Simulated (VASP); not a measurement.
# Sn2Pt (Fm-3m) in VASP: further runs, part 2 of 2

VASP 6.6.1. Earlier steps stand in the parts before.

### Step 5. Relaxation of cell and atoms, PBEsol+D3(BJ)

This run uses another cell than the first one, of 22.10 Å³/atom.

INCAR

```
ALGO = Normal
EDIFF = 1E-7
EDIFFG = -0.03
ENCUT = 500
GGA = PS
GGA_COMPAT = F
IBRION = 2
ISIF = 3
ISMEAR = -1
IVDW = 12
LASPH = T
LCHARG = F
LREAL = F
LWAVE = F
NELM = 120
NELMIN = 4
NSW = 100
PREC = Accurate
SIGMA = 0.1
```

KPOINTS

```
k-points
0
Gamma
  7 7 7
```

POSCAR

```
Sn2Pt
1.0
    4.5431610000      0.0000000000      0.0000000000
    2.2715805000      3.9344928395      0.0000000000
    2.2715805000      1.3114976132      3.7094754231
Sn Pt
2 1
Direct
    0.2500000000      0.2500000000      0.2500000000
    0.7500000000      0.7500000000      0.7500000000
    0.0000000000      0.0000000000      0.0000000000
```

Potentials or basis: VASP PAW PBE potentials, release 64 (Sn_d, Pt).

Launch:

```bash
> cat potpaw_PBE.64/Sn_d/POTCAR potpaw_PBE.64/Pt/POTCAR > POTCAR
> mpirun -np 1 vasp_std > vasp.out
```

OUTCAR:

```text
EDIFF = 1E-7
   EDIFFG = -0.03
   ENCUT = 500
   GGA = PS
   IBRION = 2
   ISIF = 3
   ISMEAR = -1
   IVDW = 12
   LASPH = T
   LREAL = F
   NELM = 120
   NELMIN = 4
   NSW = 100
   PREC = Accurate
 IVDW          = 12

 ion  position               nearest neighbor table
   1  0.250  0.250  0.250-   3 2.78   3 2.78   3 2.78   3 2.78   2 3.21   2 3.21   2 3.21   2 3.21
                             2 3.21   2 3.21
   2  0.750  0.750  0.750-   3 2.78   3 2.78   3 2.78   3 2.78   1 3.21   1 3.21   1 3.21   1 3.21
                             1 3.21   1 3.21
   3  0.000  0.000  0.000-   2 2.78   1 2.78   2 2.78   1 2.78   2 2.78   2 2.78   1 2.78   1 2.78

  LATTYP: Found a face centered cubic cell.
 ALAT       =     6.4249999023

  Lattice vectors:

 A1 = (   4.5431610000,   0.0000000000,   0.0000000000)
 A2 = (   2.2715805000,   3.9344928395,   0.0000000000)
 A3 = (   2.2715805000,   1.3114976132,   3.7094754231)

Analysis of symmetry for initial positions (statically):
=====================================================================
 Subroutine PRICEL returns:
 Original cell was already a primitive cell.

 Routine SETGRP: Setting up the symmetry group for a
 face centered cubic supercell.

 Subroutine GETGRP returns: Found 48 space group operations
 (whereof 48 operations were pure point group operations)
 out of a pool of 48 trial point group operations.

The static configuration has the point symmetry O_h .

Analysis of symmetry for dynamics (positions and initial velocities):
=====================================================================
 Subroutine PRICEL returns:
 Original cell was already a primitive cell.

 Routine SETGRP: Setting up the symmetry group for a
 face centered cubic supercell.

 Subroutine GETGRP returns: Found 48 space group operations
 (whereof 48 operations were pure point group operations)
 out of a pool of 48 trial point group operations.

The dynamic configuration has the point symmetry O_h .

 Subroutine INISYM returns: Found 48 space group operations
 (whereof 48 operations are pure point group operations),
 and found     1 'primitive' translations

----------------------------------------------------------------------------------------

                                     Primitive cell

  volume of cell :      66.3070
[... 102 lines left out ...]
   EFERMI_NEDOS =   21; number of points for ismear=-14 and -15
   IALGO  =     38    algorithm
   IMIX   =      4    mixing-type and parameters
     AMIX     =   0.40;   BMIX     =  1.00
     AMIX_MAG =   1.60;   BMIX_MAG =  1.00
  volume/ion in A,a.u.               =      22.10       149.15
  Fermi-wavevector in a.u.,A,eV,Ry     =   1.359825  2.569696 25.158846  1.849123
  Thomas-Fermi vector in A             =   2.486539
   LORBIT       =      0    0 simple, 1 ext, 2 COOP (PROOUT), +10 PAW based schemes
   GGA     = PS    functional components
   LHFCALC =     F    Hartree Fock is set to
   AEXX    =    0.0000 exact exchange contribution
   IVDW    =    12    specifies the selected vdW correction
   LEPSILON=     F    determine dielectric tensor
   LRPA    =     F    only Hartree local field effects (RPA)
 conjugate gradient relaxation of ions
 non-spin polarized calculation
  energy-cutoff  :      500.00
  volume of cell :       66.31
 maximum number of plane-waves:      1705
 NGX is ok and might be reduce to    36
   NGX = 17   NGY = 17   NGZ = 17

--------------------------------------- Ionic step        1  -------------------------------------------

 number of electron      38.0000013 magnetization

 Free energy of the ion-electron system (eV)
  ---------------------------------------------------
  ext. energy  EPLUGINS =         0.00000000
  ---------------------------------------------------
  free energy    TOTEN  =       -16.88037765 eV

  energy without entropy =      -16.84090156  energy(sigma->0) =      -16.86063961

------------------------ aborting loop because EDIFF is reached ----------------------------------------

 Edisp (eV)   -1.47765

 E8    (eV) :    -1.0330
[... 32 lines left out ...]
--------------------------------------- Ionic step        2  -------------------------------------------

 number of electron      38.0000001 magnetization

 E-fermi :  10.1068     XC(G=0): -11.4689

 val. band max:       10.0079939054   @ k =  -0.4286   0.4286  -0.0000
 cond. band min:      10.1369712845   @ k =   0.1429  -0.0000  -0.0000
 fundamental gap:      0.1289773791
 Fermi energy:        10.1068004688

 k-point     1 :       0.0000    0.0000    0.0000
  band No.  band energies     occupation
      1     -11.8740      2.00000
      2     -11.8740      2.00000
      3     -11.7582      2.00000
      4     -11.7582      2.00000
      5     -11.7582      2.00000
      6     -11.5913      2.00000
[... 549 lines left out ...]
--------------------------------------- Ionic step        3  -------------------------------------------

 number of electron      38.0000008 magnetization

 Free energy of the ion-electron system (eV)
  ---------------------------------------------------
  ext. energy  EPLUGINS =         0.00000000
  ---------------------------------------------------
  free energy    TOTEN  =       -16.86173163 eV

  energy without entropy =      -16.82207210  energy(sigma->0) =      -16.84190187

 E-fermi :   9.7602     XC(G=0): -11.3545

 val. band max:        9.6819568806   @ k =  -0.2857   0.1429  -0.0000
 cond. band min:       9.8015702424   @ k =   0.1429  -0.0000  -0.0000
 fundamental gap:      0.1196133618
 Fermi energy:         9.7601614817

 k-point     1 :       0.0000    0.0000    0.0000
  band No.  band energies     occupation
      1     -12.1608      2.00000
      2     -12.1608      2.00000
      3     -12.0525      2.00000
      4     -12.0525      2.00000
      5     -12.0525      2.00000
      6     -11.8971      2.00000
[... 543 lines left out ...]
  FREE ENERGIE OF THE ION-ELECTRON SYSTEM (eV)
  ---------------------------------------------------
  free  energy   TOTEN  =       -18.3650385929 eV

  energy  without entropy=      -18.3253790637  energy(sigma->0) =      -18.34520883

 reached required accuracy - stopping structural energy minimisation
```

OSZICAR:

```text
N       E                     dE             d eps       ncg     rms          rms(c)
DAV:   1     0.341644861500E+03    0.34164E+03   -0.19180E+04   928   0.246E+03
DAV:   2     0.189563883077E+02   -0.32269E+03   -0.31701E+03   955   0.551E+02
DAV:   3    -0.163262519835E+02   -0.35283E+02   -0.34983E+02  1123   0.165E+02
DAV:   4    -0.173461044517E+02   -0.10199E+01   -0.10184E+01  1025   0.319E+01
[... 31 lines left out ...]
DAV:   7    -0.168617316522E+02    0.83537E-05   -0.12907E-05  1287   0.310E-02    0.442E-03
DAV:   8    -0.168617312784E+02    0.37375E-06   -0.21644E-06  1200   0.113E-02    0.217E-03
DAV:   9    -0.168617315039E+02   -0.22550E-06   -0.28685E-07   808   0.450E-03    0.609E-04
DAV:  10    -0.168617316288E+02   -0.12483E-06   -0.62992E-08   495   0.291E-03    0.220E-04
DAV:  11    -0.168617316312E+02   -0.24256E-08   -0.11922E-08   460   0.141E-03
   3 F= -.18365039E+02 E0= -.18345209E+02  d E =-.700870E-02
```

CONTCAR:

```text
Sn2Pt
   1.00000000000000
     4.5173392573042461    0.0000000000000000   -0.0000000000000000
     2.2586696286521231    3.9121305543551976   -0.0000000000002009
     2.2586696286521231    1.3040435181513537    3.6883920584753263
  Sn              Pt
     2     1
Direct
     0.2500000000000000    0.2500000000000000    0.2500000000000000
     0.7500000000000000    0.7500000000000000    0.7500000000000000
     0.0000000000000000    0.0000000000000000    0.0000000000000000

  0.00000000E+00  0.00000000E+00  0.00000000E+00
  0.00000000E+00  0.00000000E+00  0.00000000E+00
  0.00000000E+00  0.00000000E+00  0.00000000E+00
```

It used 87 s of CPU time on 1 thread of Intel(R) Xeon(R) Platinum 8488C (Sapphire Rapids) (shared host).

What came out:

```yaml
Free_energy: -18.3650 eV
Relaxed_volume: 21.73 Å³/atom
Relaxed_cell: a = 4.517 Å, b = 4.517 Å, c = 4.517 Å, α = 60.00°, β = 60.00°, γ = 60.00°
Space_group_after_relaxing_to_0.1_Å: Fm-3m (No. 225)
Energy_gained_by_relaxing: 2.3 meV/atom
Ionic_steps: 3
Pressure_after_relaxing: 0.0 GPa
Band_gap_on_the_k_mesh: zero (bands 19 and 20 overlap by 3.44 eV)
Dispersion_energy_per_atom: -0.501 eV
```

The path:
```csv
step,energy change (eV),largest force (eV/Å),pressure (GPa),volume (Å³)
1,0.0000,0.0000,-1.95,66.31
2,0.0050,0.0000,2.77,63.76
3,-0.0070,0.0000,0.00,65.18
```

Final structure:
```
Sn Pt
1.0
     4.51734    0.00000    0.00000
     2.25867    3.91213    0.00000
     2.25867    1.30404    3.68839
Sn Pt
2 1
Direct
  0.25000 0.25000 0.25000
  0.75000 0.75000 0.75000
  0.00000 0.00000 0.00000
```

Levels at points of the mesh, in eV from the Fermi level:
```tsv
k point	band 16	band 17	band 18	band 19	band 20	band 21	band 22	band 23
(0.00, 0.00, 0.00)	-3.78	-2.89	2.40	2.40	2.40	2.69	2.69	2.69
```

Caveat: the PAW data sets were made with another functional, which shifts forces and pressure a little; spin-orbit coupling is left out, which moves the levels of the heavy elements.

### Step 6. The runs side by side

| task | level | potentials or basis | cell | gap on the mesh (eV) | pressure (GPa) | relaxed volume (Å³/atom) |
| --- | --- | --- | --- | --- | --- | --- |
| single point | BLYP+D3(BJ) | VASP PAW PBE potentials, release 64 (Sn_d, Pt) | a = 4.602 Å, angles 60.0°, 3 atoms | none | 0.3 | - |
| relaxation of cell and atoms | LDA | VASP PAW LDA potentials, release 64 (Sn_d, Pt) | relaxed from a = 4.543 Å, angles 60.0°, 3 atoms | none | 0.0 | 21.99 |
| relaxation of cell and atoms | BLYP+D3(BJ) | VASP PAW PBE potentials, release 64 (Sn_d, Pt) | relaxed from a = 4.543 Å, angles 60.0°, 3 atoms | none | 0.0 | 23.05 |
| relaxation of cell and atoms | PBEsol+D3(BJ) | VASP PAW PBE potentials, release 64 (Sn_d, Pt) | relaxed from a = 4.543 Å, angles 60.0°, 3 atoms | none | 0.0 | 21.73 |

Alike in all rows: no spin polarisation; k mesh 7 × 7 × 7; cutoff (eV) 500; smearing fermi-dirac 0.1 eV.

Caveats: spin-orbit coupling is left out, which moves the levels of the heavy elements; the PAW data sets were made with another functional, which shifts forces and pressure a little (at least some runs).

Absolute energies hang on the potentials; compare differences alone.
